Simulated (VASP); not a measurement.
Input of a VASP 6.6.1 run:

File INCAR:

```
PREC = Accurate
ENCUT = 520
EDIFF = 1E-7
ISMEAR = -1
SIGMA = 0.04
LREAL = F
LASPH = T
NELM = 100
ALGO = Normal
ISIF = 2
LWAVE = F
LCHARG = T
GGA = PE
LELF = T
LVHAR = T
NBANDS = 26
```

Contents of KPOINTS:

```
regular mesh
0
Gamma
  5 5 3
```

POSCAR

```
CdS
1.0
    4.1500000000      0.0000000000      0.0000000000
   -2.0750000000      3.5940054257      0.0000000000
    0.0000000000      0.0000000000      6.7370000000
Cd S
2 2
Direct
    0.6666666667      0.3333333333      0.5000000000
    0.3333333333      0.6666666667      0.0000000000
    0.6666666667      0.3333333333      0.8750000000
    0.3333333333      0.6666666667      0.3750000000
```

Potentials or basis: VASP PAW PBE potentials, release 64 (Cd, S).

Launch:

```bash
$ cat potpaw_PBE.64/Cd/POTCAR potpaw_PBE.64/S/POTCAR > POTCAR
$ mpirun -np 1 vasp_std > vasp.out
```

(1) Predict the band gap on the k mesh.

(2) Predict the largest force.

Answers

(1) 1.20 eV, direct.

(2) 0.066 eV/Å.

**The experiment to reproduce.**

“Isotope dependence of band-gap energy”, 2008, arxiv:0807.2152 quotes, for a bulk crystal of CdS: band gap 2.5809 ± 0.0002 eV.

Against the measured gap of CdS, 2.5809 eV (quoted in “Isotope dependence of band-gap energy”, 2008, arxiv:0807.2152), the calculated 1.20 eV is off by -1.38 eV. So large a miss can be the level of theory's own, or it may mean another phase, state or a wrong row. Spin-orbit coupling on Cd is left out. The value is that of PBE, without temperature or zero-point motion. Semilocal functionals fall short of measured gaps as a rule.

Cost: the PBE single point behind this (4 atoms in its input) took 15 s (wall time) on one MPI rank of Intel Xeon 6975P-C (Granite Rapids). The host was shared with other jobs, which can slow a run.
